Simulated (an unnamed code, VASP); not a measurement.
# ZrO2: VASP beside the unnamed code, part 3 of 3

One calculation is typed for both programs; each brings its own data sets. How far apart do they land? The cell is taken from a series of runs on this material, whose earlier steps may have relaxed, scaled, displaced or heated it; both programs get it as it stands.

VASP 6.6.1 and the unnamed code.

So far: The starting structure; the unnamed code: zone-centre phonons, PBE; VASP: zone-centre phonons, PBE.

### 3. VASP: zone-centre phonons, PBE (continued)

Level of this step: PBE; plane waves and PAW (O, Zr_sv) (VASP).

Numbers of over 12 decimals in the logs are rounded to 6 here.

Parts of OUTCAR (step 3):

```text
ion  position               nearest neighbor table
   1  0.000  0.500  0.179-   5 2.08   5 2.08   6 2.54   6 2.54
   2  0.000  0.500  0.679-   6 2.08   6 2.08   5 2.54   5 2.54
   3  0.500  0.000  0.321-   6 2.08   6 2.08   5 2.54   5 2.54
   4  0.500  0.000  0.821-   5 2.08   5 2.08   6 2.54   6 2.54
   5  0.000  0.000  0.000-   1 2.08   4 2.08   1 2.08   4 2.08   3 2.54   2 2.54   3 2.54   2 2.54
                             6 3.77   6 3.77   6 3.77   6 3.77   6 3.77   6 3.77   6 3.77   6 3.77
   6  0.500  0.500  0.500-   2 2.08   3 2.08   3 2.08   2 2.08   1 2.54   4 2.54   1 2.54   4 2.54
                             5 3.77   5 3.77   5 3.77   5 3.77   5 3.77   5 3.77   5 3.77   5 3.77

  LATTYP: Found a simple tetragonal cell.
 ALAT       =     3.6664068950
 C/A-ratio  =     1.4899467728

 Subroutine GETGRP returns: Found 16 space group operations
 (whereof  8 operations were pure point group operations)

The static configuration has the point symmetry D_2d.
 The point group associated with its full space group is D_4h.

 Found     60 irreducible k-points:

   k-points           NKPTS =     60   k-points in BZ     NKDIM =     60   number of bands    NBANDS=     30

   dimension x,y,z NGX =    30 NGY =   30 NGZ =   48
   dimension x,y,z NGXF=    60 NGYF=   60 NGZF=   96

   ENCUT  =  600.0 eV  44.10 Ry    6.64 a.u.   7.32  7.32 10.91*2*pi/ulx,y,z

   NELECT =      48.0000    total number of electrons

 k-points in reciprocal lattice and weights: Automatic mesh
   0.00000000  0.00000000  0.00000000       0.003
   0.12500000  0.00000000  0.00000000       0.010
   0.25000000  0.00000000  0.00000000       0.010
   0.37500000  0.00000000  0.00000000       0.010
   0.50000000  0.00000000  0.00000000       0.005
   0.12500000  0.12500000  0.00000000       0.010
   0.25000000  0.12500000  0.00000000       0.021
   0.37500000  0.12500000  0.00000000       0.021
   0.50000000  0.12500000  0.00000000       0.010
[...]
0.50000000  0.37500000  0.50000000       0.010
   0.50000000  0.50000000  0.50000000       0.003

 average (electrostatic) potential at core
       1 -67.9375       2 -67.9375       3 -67.9375       4 -67.9375       5 -77.2504
       6 -77.2504

 Eigenvectors and eigenvalues of the dynamical matrix
 ----------------------------------------------------

   1 f  =   17.618172 THz   110.698242 2PiTHz  587.678974 cm-1    72.862874 meV
             X         Y         Z           dx          dy          dz
      0.000000  1.833203  0.977406    -0.006528   -0.606388    0.000000
      0.000000  1.833203  3.708782     0.348084    0.011372   -0.000000
      1.833203  0.000000  1.753969     0.006528    0.606388    0.000000
      1.833203  0.000000  4.485345    -0.348084   -0.011372   -0.000000
      0.000000  0.000000  0.000000     0.052119    0.090795   -0.000000
      1.833203  1.833203  2.731376    -0.052119   -0.090795   -0.000000

   2 f  =   17.618172 THz   110.698242 2PiTHz  587.678974 cm-1    72.862874 meV
             X         Y         Z           dx          dy          dz
      0.000000  1.833203  0.977406     0.011372   -0.348084   -0.000000
      0.000000  1.833203  3.708782    -0.606388    0.006528    0.000000
      1.833203  0.000000  1.753969    -0.011372    0.348084   -0.000000
      1.833203  0.000000  4.485345     0.606388   -0.006528    0.000000
      0.000000  0.000000  0.000000    -0.090795    0.052119   -0.000000
      1.833203  1.833203  2.731376     0.090795   -0.052119   -0.000000

   3 f  =   16.952529 THz   106.515881 2PiTHz  565.475497 cm-1    70.109995 meV
             X         Y         Z           dx          dy          dz
      0.000000  1.833203  0.977406    -0.000000   -0.000000   -0.500000
      0.000000  1.833203  3.708782     0.000000    0.000000    0.500000
      1.833203  0.000000  1.753969     0.000000    0.000000   -0.500000
      1.833203  0.000000  4.485345    -0.000000   -0.000000    0.500000
      0.000000  0.000000  0.000000     0.000000   -0.000000   -0.000000
      1.833203  1.833203  2.731376    -0.000000   -0.000000    0.000000

   4 f  =   16.463049 THz   103.440390 2PiTHz  549.148219 cm-1    68.085671 meV
             X         Y         Z           dx          dy          dz
      0.000000  1.833203  0.977406     0.000000    0.000000   -0.457780
      0.000000  1.833203  3.708782     0.000000    0.000000    0.457780
      1.833203  0.000000  1.753969    -0.000000   -0.000000    0.457780
      1.833203  0.000000  4.485345    -0.000000   -0.000000   -0.457780
      0.000000  0.000000  0.000000     0.000000   -0.000000    0.284386
      1.833203  1.833203  2.731376     0.000000   -0.000000   -0.284386

   5 f  =   12.413301 THz    77.995068 2PiTHz  414.063137 cm-1    51.337263 meV
             X         Y         Z           dx          dy          dz
      0.000000  1.833203  0.977406    -0.003973   -0.657522    0.000000
      0.000000  1.833203  3.708782     0.039177    0.066674    0.000000
      1.833203  0.000000  1.753969    -0.003973   -0.657522   -0.000000
      1.833203  0.000000  4.485345     0.039177    0.066674   -0.000000
      0.000000  0.000000  0.000000    -0.014770    0.247891    0.000000
      1.833203  1.833203  2.731376    -0.014770    0.247891   -0.000000

   6 f  =   12.413301 THz    77.995068 2PiTHz  414.063137 cm-1    51.337263 meV
             X         Y         Z           dx          dy          dz
      0.000000  1.833203  0.977406    -0.066674    0.039177   -0.000000
      0.000000  1.833203  3.708782     0.657522   -0.003973   -0.000000
      1.833203  0.000000  1.753969    -0.066674    0.039177    0.000000
      1.833203  0.000000  4.485345     0.657522   -0.003973    0.000000
      0.000000  0.000000  0.000000    -0.247891   -0.014770    0.000000
      1.833203  1.833203  2.731376    -0.247891   -0.014770    0.000000

   7 f  =   11.064509 THz    69.520363 2PiTHz  369.072307 cm-1    45.759113 meV
             X         Y         Z           dx          dy          dz
      0.000000  1.833203  0.977406    -0.688448   -0.002131    0.000000
      0.000000  1.833203  3.708782    -0.035612   -0.041198    0.000000
      1.833203  0.000000  1.753969     0.688448    0.002131   -0.000000
      1.833203  0.000000  4.485345     0.035612    0.041198   -0.000000
      0.000000  0.000000  0.000000     0.151614   -0.009073    0.000000
      1.833203  1.833203  2.731376    -0.151614    0.009073   -0.000000

   8 f  =   11.064509 THz    69.520363 2PiTHz  369.072307 cm-1    45.759113 meV
             X         Y         Z           dx          dy          dz
      0.000000  1.833203  0.977406    -0.041198    0.035612   -0.000000
      0.000000  1.833203  3.708782    -0.002131    0.688448   -0.000000
      1.833203  0.000000  1.753969     0.041198   -0.035612    0.000000
      1.833203  0.000000  4.485345     0.002131   -0.688448    0.000000
      0.000000  0.000000  0.000000     0.009073    0.151614   -0.000000
      1.833203  1.833203  2.731376    -0.009073   -0.151614   -0.000000

   9 f  =    9.705314 THz    60.980284 2PiTHz  323.734414 cm-1    40.137934 meV
             X         Y         Z           dx          dy          dz
      0.000000  1.833203  0.977406    -0.000000   -0.000000   -0.500000
      0.000000  1.833203  3.708782    -0.000000   -0.000000   -0.500000
      1.833203  0.000000  1.753969     0.000000   -0.000000    0.500000
      1.833203  0.000000  4.485345    -0.000000    0.000000    0.500000
      0.000000  0.000000  0.000000     0.000000   -0.000000    0.000000
      1.833203  1.833203  2.731376    -0.000000    0.000000    0.000000

  10 f  =    9.209159 THz    57.862855 2PiTHz  307.184492 cm-1    38.086006 meV
             X         Y         Z           dx          dy          dz
      0.000000  1.833203  0.977406     0.000000   -0.000000   -0.430213
      0.000000  1.833203  3.708782    -0.000000   -0.000000   -0.430213
      1.833203  0.000000  1.753969    -0.000000   -0.000000   -0.430213
      1.833203  0.000000  4.485345    -0.000000    0.000000   -0.430213
      0.000000  0.000000  0.000000     0.000000    0.000000    0.360324
      1.833203  1.833203  2.731376    -0.000000   -0.000000    0.360324

  11 f  =    6.859618 THz    43.100248 2PiTHz  228.812213 cm-1    28.369086 meV
             X         Y         Z           dx          dy          dz
      0.000000  1.833203  0.977406    -0.000000   -0.000000   -0.201091
      0.000000  1.833203  3.708782     0.000000   -0.000000    0.201091
      1.833203  0.000000  1.753969     0.000000   -0.000000    0.201091
      1.833203  0.000000  4.485345     0.000000    0.000000   -0.201091
      0.000000  0.000000  0.000000    -0.000000    0.000000   -0.647398
      1.833203  1.833203  2.731376     0.000000   -0.000000    0.647398

  12 f  =    3.088845 THz    19.407788 2PiTHz  103.032790 cm-1    12.774432 meV
             X         Y         Z           dx          dy          dz
      0.000000  1.833203  0.977406     0.001382   -0.099290    0.000000
      0.000000  1.833203  3.708782    -0.000883    0.155461    0.000000
      1.833203  0.000000  1.753969    -0.001382    0.099290    0.000000
      1.833203  0.000000  4.485345     0.000883   -0.155461    0.000000
      0.000000  0.000000  0.000000     0.006067   -0.682594    0.000000
      1.833203  1.833203  2.731376    -0.006067    0.682594    0.000000

  13 f  =    3.088845 THz    19.407788 2PiTHz  103.032790 cm-1    12.774432 meV
             X         Y         Z           dx          dy          dz
      0.000000  1.833203  0.977406     0.155461    0.000883    0.000000
      0.000000  1.833203  3.708782    -0.099290   -0.001382    0.000000
      1.833203  0.000000  1.753969    -0.155461   -0.000883    0.000000
      1.833203  0.000000  4.485345     0.099290    0.001382    0.000000
      0.000000  0.000000  0.000000     0.682594    0.006067    0.000000
      1.833203  1.833203  2.731376    -0.682594   -0.006067    0.000000
    [... 43 further lines ...]
      0.000000  0.000000  0.000000    -0.353105   -0.404848    0.000000
      1.833203  1.833203  2.731376    -0.353105   -0.404848    0.000000

 MACROSCOPIC STATIC DIELECTRIC TENSOR IONIC CONTRIBUTION
 ------------------------------------------------------
        1352.533347    -0.000000    -0.000000
          -0.000000  1352.533347     0.000000
          -0.000000     0.000000    12.347813
 ------------------------------------------------------

 ELASTIC MODULI CONTR FROM IONIC RELAXATION (kBar)
 Direction    XX          YY          ZZ          XY          YZ          ZX
 --------------------------------------------------------------------------------
 XX       -1062.4276    359.4918   -687.9202      0.0000     -0.0000      0.0000
 YY         359.4918  -1062.4276   -687.9202      0.0000     -0.0000      0.0000
 ZZ        -687.9202   -687.9202  -1346.4509      0.0000     -0.0000      0.0000
 XY           0.0000      0.0000      0.0000      0.0000      0.0000      0.0000
 YZ          -0.0000     -0.0000     -0.0000      0.0000  -1248.3346     -0.0000
 ZX           0.0000      0.0000      0.0000      0.0000     -0.0000  -1255.7055
 --------------------------------------------------------------------------------

 PIEZOELECTRIC TENSOR IONIC CONTR  for field in x, y, z        (C/m^2)
          XX          YY          ZZ          XY          YZ          ZX
  --------------------------------------------------------------------------------
  x    -0.00000    -0.00000    -0.00000     0.00000    -0.00000    -0.00000
  y    -0.00000    -0.00000    -0.00000     0.00000    -0.00000    -0.00000
  z     0.00000    -0.00000     0.00000     0.00000    -0.00000    -0.00000
```

### 4. Comparison

Known differences besides the potentials themselves: fixed occupations in the unnamed code, narrow Gaussian smearing in VASP; the cutoff is 420 eV in the unnamed code and 600 eV in VASP. Total energies have different zeros and are not compared.

Both answers:

| quantity | unnamed code | VASP | difference |
| --- | --- | --- | --- |
| ε∞ xx | 5.71 | 5.71 | +0.00 % |
| ε∞ yy | 5.71 | 5.71 | +0.00 % |
| ε∞ zz | 4.78 | 4.78 | +0.11 % |
| Born charge of O1 (mean of the diagonal) (e) | -2.71 | -2.71 | 0.00 |
| Born charge of Zr5 (mean of the diagonal) (e) | 5.42 | 5.42 | +0.01 |
| optical mode 1 to 2 (cm⁻¹) | 31.2 | 16.4 | +14.8 |
| optical mode 3 to 4 (cm⁻¹) | 100.2 | 103.0 | -2.73 % |
| optical mode 5 (cm⁻¹) | 228.2 | 228.8 | -0.25 % |
| optical mode 6 (cm⁻¹) | 303.6 | 307.2 | -1.15 % |
| optical mode 7 (cm⁻¹) | 322.0 | 323.7 | -0.55 % |
| optical mode 8 to 9 (cm⁻¹) | 370.1 | 369.1 | +0.27 % |
| optical mode 10 to 11 (cm⁻¹) | 405.5 | 414.1 | -2.07 % |
| optical mode 12 (cm⁻¹) | 547.9 | 549.1 | -0.22 % |
| optical mode 13 (cm⁻¹) | 565.0 | 565.5 | -0.08 % |
| optical mode 14 to 15 (cm⁻¹) | 582.5 | 587.7 | -0.89 % |

Modes are paired by rising frequency, not by their patterns, so a pair may set unlike modes beside each other; they are those without the splitting of longitudinal modes.

### 5. What came out

| Item | Value |
| --- | --- |
| r.m.s. difference of the optical zone-centre modes, each program's sorted by frequency (zone-centre phonons, PBE) | 6.7 cm⁻¹ |
| difference in optical mode 3 to 4 (zone-centre phonons, PBE) | -2.7 % |

The r.m.s. difference of the optical zone-centre modes, each program's sorted by frequency is 6.7 cm⁻¹ (zone-centre phonons, PBE). Among the rows given in per cent, the largest difference of the zone-centre phonons, PBE pair is in optical mode 3 to 4, -2.7 %. What causes the difference of the zone-centre phonons, PBE pair stays open here. Such differences can come from data sets, numerical settings and the points named under the comparisons, not from the functional's error against experiment.

What the underlying runs cost (PBE, ZrO2, 6 atoms, k-mesh 8×8×6), on shared hosts:

| program | run | cutoff | hardware | wall time |
| --- | --- | --- | --- | --- |
| VASP | DFPT phonons and dielectric response | 600 eV | 2 MPI ranks of AMD EPYC 7571 | not given |
| unnamed code | DFPT phonons | 420 eV | 4 threads of Arm Neoverse V1 | 2.3 min |

[Lines on the potential files, build, host, timing and source positions are cut from VASP's logs without a mark.]

[Logs are printed without paths, hosts, clocks, repeated set-up lines and the standing remarks that a program may print on its own settings, such as how far it seeks lower states.]

[Hosts, paths, dates, database ids (printed as entryN), source tags and the programs' standing remarks are cut or masked in the printed files.]

[VASP runs that did not converge can be left out without a line of their own.]
